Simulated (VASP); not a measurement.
**How smearing change a VASP run on Rb2CuNCl6**

A convergence test on Rb2CuNCl6: the smearing. The atoms are off their equilibrium sites, so that forces can be compared too. The series runs use PBE, on a cell relaxed with PBE. The smearing tried: ISMEAR = -1, SIGMA = 0.01; ISMEAR = -1, SIGMA = 0.05; ISMEAR = -1, SIGMA = 0.1; ISMEAR = -1, SIGMA = 0.2; ISMEAR = -1, SIGMA = 0.5; ISMEAR = 1, SIGMA = 0.01; ISMEAR = 1, SIGMA = 0.05; ISMEAR = 1, SIGMA = 0.1; ISMEAR = 1, SIGMA = 0.2; ISMEAR = 1, SIGMA = 0.5; ISMEAR = -5. The cell is invented: it takes the structure of a Materials Project entry for Cs2CuAsCl6 (space group 225 there), with some of its atoms replaced by other elements, volume scaled by an estimate. It may not be a known or stable phase. Left out of this account: 2 further runs (self-consistent run: it shows nothing beyond the runs told; self-consistent run: a spoilt try).

Main program and level: VASP 6.6.1; PBE, no spin polarisation; plane waves and PAW (Rb_sv, Cu, Cl, N); invented cell.

### 1. The starting structure

Before any relaxation, the start is as follows. It takes space group Fm-3m (No. 225, cubic). The conventional cell has a = 9.916 Å, b = 9.916 Å, c = 9.916 Å, α = 90.00°, β = 90.00°, γ = 90.00°. Rb has 12 Cl at 3.51 Å nearest. Nearest to Cu lie 6 Cl at 2.48 Å. Cl has 1 N at 2.48 Å and 1 Cu at 2.48 Å and 4 Rb at 3.51 Å nearest. Nearest to N lie 6 Cl at 2.48 Å. It derives from Cs2CuAsCl6. it takes the structure of a Materials Project entry for Cs2CuAsCl6 (space group 225 there), with some of its atoms replaced by other elements, volume scaled by an estimate. Farther neighbours and most contacts between anions are not listed.

### 2. Rough relaxation of the start cell

The start is only an estimate, so a cheap relaxation brings it near a minimum before any careful run. PBE, the usual starting point, adds the gradient of the density.

INCAR

```
SYSTEM = Rb2CuNCl6
PREC = Normal
ENCUT = 520
EDIFF = 1E-05
NELM = 60
ISMEAR = -1
SIGMA = 0.05
LREAL = .FALSE.
ALGO = Fast
GGA = PE
NBANDS = 48
LORBIT = 11
LWAVE = .FALSE.
LCHARG = .FALSE.
KPAR = 2
NCORE = 2
IBRION = 2
NSW = 40
ISIF = 3
EDIFFG = -0.04
```

POSCAR

```
Rb2CuNCl6
1.0
    0.0000000000      4.9581030000      4.9581030000
    4.9581030000      0.0000000000      4.9581030000
    4.9581030000      4.9581030000      0.0000000000
Rb Cu Cl N
2 1 6 1
Direct
    0.7500000000      0.7500000000      0.7500000000
    0.2500000000      0.2500000000      0.2500000000
    0.5000000000      0.5000000000      0.5000000000
    0.7500430000      0.2499570000      0.2499570000
    0.2499570000      0.2499570000      0.7500430000
    0.2499570000      0.7500430000      0.7500430000
    0.2499570000      0.7500430000      0.2499570000
    0.7500430000      0.2499570000      0.7500430000
    0.7500430000      0.7500430000      0.2499570000
    0.0000000000      0.0000000000      0.0000000000
```

KPOINTS

```
Automatic mesh
0
Gamma
3 3 3
0 0 0
```

PAW data sets: Rb_sv, Cu, Cl and N (PBE family, release 64).

Started as:

```sh
$ mpirun -np 4 vasp_std
```

What it wrote:

```text
[banner, memory and clock lines left out]
running    4 mpi-ranks, on    1 nodes
 distrk:  each k-point on    2 cores,    2 groups
 distr:  one band on    2 cores,    1 groups

 POSCAR found type information on POSCAR RbCuClN
 POSCAR found :  4 types and      10 ions
 LDA part: xc-table for (Slater+PW92), standard interpolation
 POSCAR, INCAR and KPOINTS ok, starting setup
 FFT: planning ... GRIDC
 FFT: planning ... GRID_SOFT
 FFT: planning ... GRID
 WAVECAR not read
 entering main loop
       N       E                     dE             d eps       ncg     rms          rms(c)
DAV:   1     0.702586952567E+03    0.70259E+03   -0.32423E+04   384   0.150E+03
DAV:   2     0.761374383701E+02   -0.62645E+03   -0.59004E+03   408   0.345E+02
DAV:   3    -0.306690706531E+02   -0.10681E+03   -0.10341E+03   544   0.144E+02
DAV:   4    -0.370741827817E+02   -0.64051E+01   -0.63129E+01   512   0.346E+01
DAV:   5    -0.375135809744E+02   -0.43940E+00   -0.43862E+00   632   0.816E+00    0.444E+01
RMM:   6    -0.117757523409E+03   -0.80244E+02   -0.42766E+02   509   0.128E+02    0.405E+01
RMM:   7    -0.505287431639E+02    0.67229E+02   -0.11568E+02   398   0.496E+01    0.260E+01
RMM:   8    -0.511834746513E+02   -0.65473E+00   -0.11154E+02   484   0.402E+01    0.473E+01
RMM:   9    -0.345321001268E+02    0.16651E+02   -0.18171E+01   400   0.221E+01    0.141E+01
RMM:  10    -0.336784861994E+02    0.85361E+00   -0.16240E+00   423   0.767E+00    0.118E+01
RMM:  11    -0.358101501014E+02   -0.21317E+01   -0.24850E+00   473   0.947E+00    0.140E+01
RMM:  12    -0.342277615177E+02    0.15824E+01   -0.47015E-01   396   0.482E+00    0.118E+01
RMM:  13    -0.328726095412E+02    0.13552E+01   -0.41065E-01   411   0.344E+00    0.104E+01
RMM:  14    -0.314294782252E+02    0.14431E+01   -0.76822E-01   478   0.418E+00    0.835E+00
RMM:  15    -0.316762174074E+02   -0.24674E+00   -0.31097E-02   431   0.117E+00    0.876E+00
RMM:  16    -0.310127579481E+02    0.66346E+00   -0.20024E-01   468   0.254E+00    0.764E+00
RMM:  17    -0.303071731878E+02    0.70558E+00   -0.34025E-01   519   0.327E+00    0.585E+00
RMM:  18    -0.302098380092E+02    0.97335E-01   -0.27753E+00   591   0.936E+00    0.925E+00
RMM:  19    -0.300998740112E+02    0.10996E+00   -0.26592E-02   475   0.101E+00    0.775E+00
RMM:  20    -0.300158796213E+02    0.83994E-01   -0.20485E-02   462   0.900E-01    0.692E+00
RMM:  21    -0.303154062977E+02   -0.29953E+00   -0.11577E-01   528   0.180E+00    0.995E+00
RMM:  22    -0.303749077474E+02   -0.59501E-01   -0.53445E-02   543   0.812E-01    0.104E+01
RMM:  23    -0.302219015903E+02    0.15301E+00   -0.88738E-03   425   0.621E-01    0.908E+00
RMM:  24    -0.299807710362E+02    0.24113E+00   -0.37586E-02   481   0.116E+00    0.687E+00
RMM:  25    -0.298664263750E+02    0.11434E+00   -0.12906E-02   503   0.626E-01    0.568E+00
RMM:  26    -0.296808324980E+02    0.18559E+00   -0.61954E-02   575   0.147E+00    0.252E+00
RMM:  27    -0.296571421817E+02    0.23690E-01   -0.48648E-03   491   0.311E-01    0.210E+00
RMM:  28    -0.296356004025E+02    0.21542E-01   -0.58764E-03   484   0.387E-01    0.114E+00
RMM:  29    -0.296264523698E+02    0.91480E-02   -0.32321E-03   461   0.285E-01    0.785E-01
RMM:  30    -0.296205151058E+02    0.59373E-02   -0.29128E-03   465   0.239E-01    0.559E-01
RMM:  31    -0.296174633850E+02    0.30517E-02   -0.26339E-03   463   0.269E-01    0.341E-01
RMM:  32    -0.296185879925E+02   -0.11246E-02   -0.35281E-04   400   0.984E-02    0.608E-01
RMM:  33    -0.296179662171E+02    0.62178E-03   -0.90112E-05   358   0.658E-02    0.458E-01
RMM:  34    -0.296165343638E+02    0.14319E-02   -0.95537E-04   444   0.174E-01    0.130E-01
RMM:  35    -0.296163709216E+02    0.16344E-03   -0.15140E-04   366   0.663E-02    0.375E-02
RMM:  36    -0.296163694505E+02    0.14710E-05   -0.82393E-05   332   0.568E-02
   1 F= -.29616369E+02 E0= -.29596249E+02  d E =-.296164E+02
 curvature:   0.00 expect dE= 0.000E+00 dE for cont linesearch  0.000E+00
 trial: gam= 0.00000 g(F)=  0.308E-02 g(S)=  0.181E+00 ort = 0.000E+00 (trialstep = 0.100E+01)
 search vector abs. value=  0.184E+00
 bond charge predicted
       N       E                     dE             d eps       ncg     rms          rms(c)
DAV:   1    -0.316868997330E+02   -0.20705E+01   -0.31639E+01   480   0.602E+01    0.130E+01
RMM:   2    -0.370070258886E+02   -0.53201E+01   -0.26413E+01   425   0.336E+01    0.160E+01
RMM:   3    -0.304260903708E+02    0.65809E+01   -0.71483E+00   432   0.220E+01    0.552E+00
RMM:   4    -0.297630883333E+02    0.66300E+00   -0.17699E+00   422   0.101E+01    0.161E+00
RMM:   5    -0.297887102150E+02   -0.25622E-01   -0.11568E+00   409   0.345E+00    0.240E+00
RMM:   6    -0.297831897507E+02    0.55205E-02   -0.18324E-01   432   0.343E+00    0.207E+00
RMM:   7    -0.299055580821E+02   -0.12237E+00   -0.20312E-01   440   0.349E+00    0.442E+00
RMM:   8    -0.297747022892E+02    0.13086E+00   -0.10093E-01   448   0.245E+00    0.809E-01
RMM:   9    -0.297626900370E+02    0.12012E-01   -0.99833E-03   487   0.569E-01    0.198E-01
RMM:  10    -0.297626292205E+02    0.60816E-04   -0.47493E-03   491   0.289E-01    0.363E-01
RMM:  11    -0.297622235727E+02    0.40565E-03   -0.81400E-04   475   0.155E-01    0.201E-01
RMM:  12    -0.297619469122E+02    0.27666E-03   -0.81371E-04   446   0.180E-01    0.661E-02
RMM:  13    -0.297619570989E+02   -0.10187E-04   -0.45714E-04   434   0.789E-02    0.419E-02
RMM:  14    -0.297619694807E+02   -0.12382E-04   -0.12032E-04   337   0.450E-02    0.415E-02
RMM:  15    -0.297620020535E+02   -0.32573E-04   -0.74452E-05   306   0.381E-02    0.749E-02
RMM:  16    -0.297620051920E+02   -0.31385E-05   -0.60735E-05   280   0.304E-02
   2 F= -.29762005E+02 E0= -.29742123E+02  d E =-.145636E+00
[...]
3 F= -.29703282E+02 E0= -.29683422E+02  d E =-.869127E-01
[...]
4 F= -.29787640E+02 E0= -.29767712E+02  d E =-.171270E+00
[...]
5 F= -.29788110E+02 E0= -.29768179E+02  d E =-.171741E+00
[...]
6 F= -.29788318E+02 E0= -.29768459E+02  d E =-.171948E+00
[...]
7 F= -.29793669E+02 E0= -.29773462E+02  d E =-.535171E-02
[...]
8 F= -.29798747E+02 E0= -.29778217E+02  d E =-.104295E-01
 curvature:  -1.89 expect dE=-0.551E-02 dE for cont linesearch -0.235E-03
 ZBRENT: interpolating
 opt :   3.5836  next Energy=   -29.798943 (dE=-0.106E-01)
 bond charge predicted
       N       E                     dE             d eps       ncg     rms          rms(c)
DAV:   1    -0.297981931162E+02    0.55603E-03   -0.10789E-01   432   0.118E+00    0.182E-01
RMM:   2    -0.298001501011E+02   -0.19570E-02   -0.76552E-03   453   0.511E-01    0.510E-01
RMM:   3    -0.297988838530E+02    0.12662E-02   -0.16796E-03   411   0.313E-01    0.918E-02
RMM:   4    -0.297988220352E+02    0.61818E-04   -0.64245E-04   360   0.121E-01    0.490E-02
RMM:   5    -0.297988061974E+02    0.15838E-04   -0.76277E-05   310   0.591E-02    0.257E-02
RMM:   6    -0.297988018797E+02    0.43177E-05   -0.39627E-05   275   0.418E-02
   9 F= -.29798802E+02 E0= -.29778300E+02  d E =-.104843E-01
 curvature:  -1.58 expect dE=-0.415E-03 dE for cont linesearch -0.138E-06
 trial: gam= 0.09658 g(F)=  0.292E-05 g(S)=  0.260E-03 ort = 0.214E-04 (trialstep = 0.162E+01)
 search vector abs. value=  0.316E-03
 reached required accuracy - stopping structural energy minimisation
```

Elapsed: 48 s, on 4 MPI ranks of Intel Xeon 6975P-C (Granite Rapids), shared host; peak memory 0.81 GiB.

Lines that name or quote the potential files are left out of all logs, and their timing lines are given in words.

OUTCAR, selected parts (step 2):

```text
ion  position               nearest neighbor table
   1  0.750  0.750  0.750-   6 3.51   8 3.51   9 3.51   4 3.51   7 3.51   9 3.51   4 3.51   5 3.51
                             8 3.51   5 3.51   6 3.51   7 3.51   3 4.29   3 4.29   3 4.29   3 4.29
   2  0.250  0.250  0.250-   4 3.51   8 3.51   9 3.51   6 3.51   7 3.51   9 3.51   5 3.51   6 3.51
                             8 3.51   4 3.51   5 3.51   7 3.51   3 4.29   3 4.29   3 4.29   3 4.29
   3  0.500  0.500  0.500-   4 2.48   5 2.48   6 2.48   7 2.48   8 2.48   9 2.48   2 4.29   2 4.29
                             2 4.29   1 4.29   1 4.29   1 4.29   2 4.29   1 4.29
   4  0.750  0.250  0.250-   3 2.48   1 3.51   2 3.51   1 3.51   2 3.51
   5  0.250  0.250  0.750-   3 2.48   1 3.51   2 3.51   1 3.51   2 3.51
   6  0.250  0.750  0.750-   3 2.48   1 3.51   1 3.51   2 3.51   2 3.51
   7  0.250  0.750  0.250-   3 2.48   1 3.51   2 3.51   1 3.51   2 3.51
   8  0.750  0.250  0.750-   3 2.48   1 3.51   1 3.51   2 3.51   2 3.51
   9  0.750  0.750  0.250-   3 2.48   1 3.51   1 3.51   2 3.51   2 3.51
  10  0.000  0.000  0.000-

  LATTYP: Found a face centered cubic cell.
 ALAT       =     9.9162060000

 Subroutine GETGRP returns: Found 48 space group operations
 (whereof 48 operations were pure point group operations)

The static configuration has the point symmetry O_h .

 Found      4 irreducible k-points:

   k-points           NKPTS =      4   k-points in BZ     NKDIM =      4   number of bands    NBANDS=     48

   dimension x,y,z NGX =    40 NGY =   40 NGZ =   40
   dimension x,y,z NGXF=    80 NGYF=   80 NGZF=   80

   ENCUT  =  520.0 eV  38.22 Ry    6.18 a.u.  13.04 13.04 13.04*2*pi/ulx,y,z

   NELECT =      76.0000    total number of electrons

 k-points in reciprocal lattice and weights: Automatic mesh
   0.00000000  0.00000000  0.00000000       0.037
   0.33333333  0.00000000  0.00000000       0.296
   0.33333333  0.33333333  0.00000000       0.222
  -0.33333333  0.33333333  0.00000000       0.444

 average (electrostatic) potential at core
       1 -35.5690       2 -35.5690       3 -69.4929       4 -93.3119       5 -93.3119
       6 -93.3119       7 -93.3119       8 -93.3119       9 -93.3119      10 -69.4556

 E-fermi :   1.2918

 k-point     1 :       0.0000    0.0000    0.0000
  band No.  band energies     occupation
    ...
     34       0.6771      1.99999
     35       0.6771      1.99999
     36       0.6771      1.99999
     37       1.3018      0.89976
     38       1.3018      0.89976
     39       1.9774      0.00000
     40       1.9774      0.00000
     41       1.9774      0.00000
     42       6.9067      0.00000
     43       7.3087      0.00000
    ...

 k-point     2 :       0.3333    0.0000    0.0000
  band No.  band energies     occupation
    ...
     35       0.1908      2.00000
     36       0.4400      2.00000
     37       0.5581      2.00000
     38       0.5581      2.00000
     39       1.2873      1.04531
     40       2.9006      0.00000
     41       2.9006      0.00000
     42       7.8852      0.00000
     43       7.9558      0.00000
     44       8.3928      0.00000
    ...

 k-point     3 :       0.3333    0.3333    0.0000
  band No.  band energies     occupation
    ...
     34       0.2038      2.00000
     35       0.2038      2.00000
     36       0.5158      2.00000
     37       0.6558      1.99999
     38       1.2945      0.97302
     39       2.1104      0.00000
     40       2.1104      0.00000
     41       2.5753      0.00000
     42       7.5827      0.00000
     43       8.3141      0.00000
    ...

  Total        0.1340833      0.1340833      0.1340833      0.0000000     -0.0000000      0.0000000
  in kB        0.9613544      0.9613544      0.9613544      0.0000000     -0.0000000      0.0000000
  external PRESSURE =       0.9613544 kB  Pullay stress =       0.0000000 kB

  energy-cutoff  :      520.00
  volume of cell :      223.46
      direct lattice vectors                 reciprocal lattice vectors
    -0.000000000  4.816415427  4.816415427    -0.103811643  0.103811643  0.103811643
     4.816415427 -0.000000000  4.816415427     0.103811643 -0.103811643  0.103811643
     4.816415427  4.816415427  0.000000000     0.103811643  0.103811643 -0.103811643

 POSITION                                       TOTAL-FORCE (eV/Angst)
 -----------------------------------------------------------------------------------
      7.22462      7.22462      7.22462        -0.000000     -0.000000     -0.000000
      2.40821      2.40821      2.40821         0.000000      0.000000      0.000000
      4.81642      4.81642      4.81642         0.000000      0.000000      0.000000
      2.37691      4.81642      4.81642        -0.003179      0.000000     -0.000000
      4.81642      4.81642      2.37691         0.000000      0.000000     -0.003179
      7.25592      4.81642      4.81642         0.003179      0.000000      0.000000
      4.81642      2.37691      4.81642         0.000000     -0.003179     -0.000000
      4.81642      7.25592      4.81642         0.000000      0.003179      0.000000
      4.81642      4.81642      7.25592         0.000000      0.000000      0.003179
      0.00000      0.00000      0.00000         0.000000     -0.000000     -0.000000
 -----------------------------------------------------------------------------------
    total drift:                               -0.000000      0.000000      0.000000

  FREE ENERGIE OF THE ION-ELECTRON SYSTEM (eV)
  ---------------------------------------------------
  free  energy   TOTEN  =       -29.7988018797 eV

  energy  without entropy=      -29.7577980328  energy(sigma->0) =      -29.77829996

 reached required accuracy - stopping structural energy minimisation

 total charge
# of ion       s       p       d       tot
------------------------------------------
    1        1.938   5.356   0.022   7.316
    2        1.938   5.356   0.022   7.316
    3        0.319   0.265   9.137   9.721
    4        1.613   3.448   0.000   5.061
    5        1.613   3.448   0.000   5.061
    6        1.613   3.448   0.000   5.061
    7        1.613   3.448   0.000   5.061
    8        1.613   3.448   0.000   5.061
    9        1.613   3.448   0.000   5.061
   10        1.424   1.801   0.000   3.224
--------------------------------------------------
tot         15.296  33.466   9.181  57.943

[... 1 further part left out ...]
```

This run has no spin polarisation, although Cu can carry a moment. The k-mesh is coarse for a metal. LASPH is off, so gradient terms of the non-spherical density inside the spheres are left out; for open d or f shells this can shift gaps and moments. This relaxation is a rough one on cheap settings, only to bring the start near its minimum. After so large a change of volume the plane waves of the start cell no longer fit, so the final stress carries a basis-set error. The run keeps the 48 symmetry operations of its start, so it cannot find a distortion of lower symmetry.

Step by step:

```tsv
step	energy less that of the first step (eV)	largest force (eV/Å)	pressure (GPa)	volume (Å³)
1	0.0000	0.1031	-2.33	243.77
2	-0.1456	0.1180	-1.50	231.49
3	-0.0869	0.1755	2.34	212.15
4	-0.1713	0.1471	0.16	223.07
5	-0.1717	0.1492	0.11	223.57
6	-0.1719	0.1401	-0.19	224.07
7	-0.1773	0.1089	0.14	223.88
8	-0.1824	0.0121	0.32	223.38
9	-0.1824	0.0032	0.10	223.46
```

```tsv
conventional cell, symmetrised	before	after	change
a (Å)	9.916	9.633	-2.9 %
b (Å)	9.916	9.633	-2.9 %
c (Å)	9.916	9.633	-2.9 %
volume (Å³/atom)	24.38	22.35	-8.3 %
```

The atoms that moved most (Å, as changes of fractional coordinates times the final cell):

```tsv
atom	dx	dy	dz	length
Cl4	-0.031	0.000	0.000	0.031
Cl5	0.000	0.000	-0.031	0.031
Cl7	0.000	-0.031	0.000	0.031
Cl6	0.031	0.000	0.000	0.031
Cl8	0.000	0.031	0.000	0.031
Cl9	0.000	0.000	0.031	0.031
```

The relaxed structure:

```cif
data_structure
_symmetry_space_group_name_H-M 'P 1'
_symmetry_Int_Tables_number 1
_cell_length_a 6.8114
_cell_length_b 6.8114
_cell_length_c 6.8114
_cell_angle_alpha 60.000
_cell_angle_beta 60.000
_cell_angle_gamma 60.000
_cell_volume 223.46
loop_
_atom_site_label
_atom_site_type_symbol
_atom_site_fract_x
_atom_site_fract_y
_atom_site_fract_z
_atom_site_occupancy
Rb1 Rb 0.75000 0.75000 0.75000 1
Rb2 Rb 0.25000 0.25000 0.25000 1
Cu3 Cu 0.50000 0.50000 0.50000 1
Cl4 Cl 0.75325 0.24675 0.24675 1
Cl5 Cl 0.24675 0.24675 0.75325 1
Cl6 Cl 0.24675 0.75325 0.75325 1
Cl7 Cl 0.24675 0.75325 0.24675 1
Cl8 Cl 0.75325 0.24675 0.75325 1
Cl9 Cl 0.75325 0.75325 0.24675 1
N10 N 0.00000 0.00000 0.00000 1
```

Numbers from this step:

```yaml
electrons: 76
bands: 48
irreducible_k_points: 4
symmetry_operations: 48
free_energy_toten: -29.80 eV
energy_at_zero_smearing: -29.78 eV
fermi_energy: 1.292 eV
pressure: 0.09614 GPa
metallic: yes
scf_cycles_over_all_ionic_steps: 118
```

It ends with a largest force of 0.003 eV/Å and a pressure of 0.10 GPa.

(Part 1 of 4 ends here.)

[Lines on the potential files, build, host, timing and source positions are cut from VASP's logs without a mark.]

[Logs are printed without paths, hosts, clocks, repeated set-up lines and the standing remarks that a program may print on its own settings, such as how far it seeks lower states.]

[Hosts, paths, dates, database ids (printed as entryN), source tags and the programs' standing remarks are cut or masked in the printed files.]

[A measured line is paired with the nearest computed mode of its activity, which favours agreement.]

[In band tables of VASP the shares of atoms and orbitals are scaled to a sum of 1 inside the atoms' spheres.]
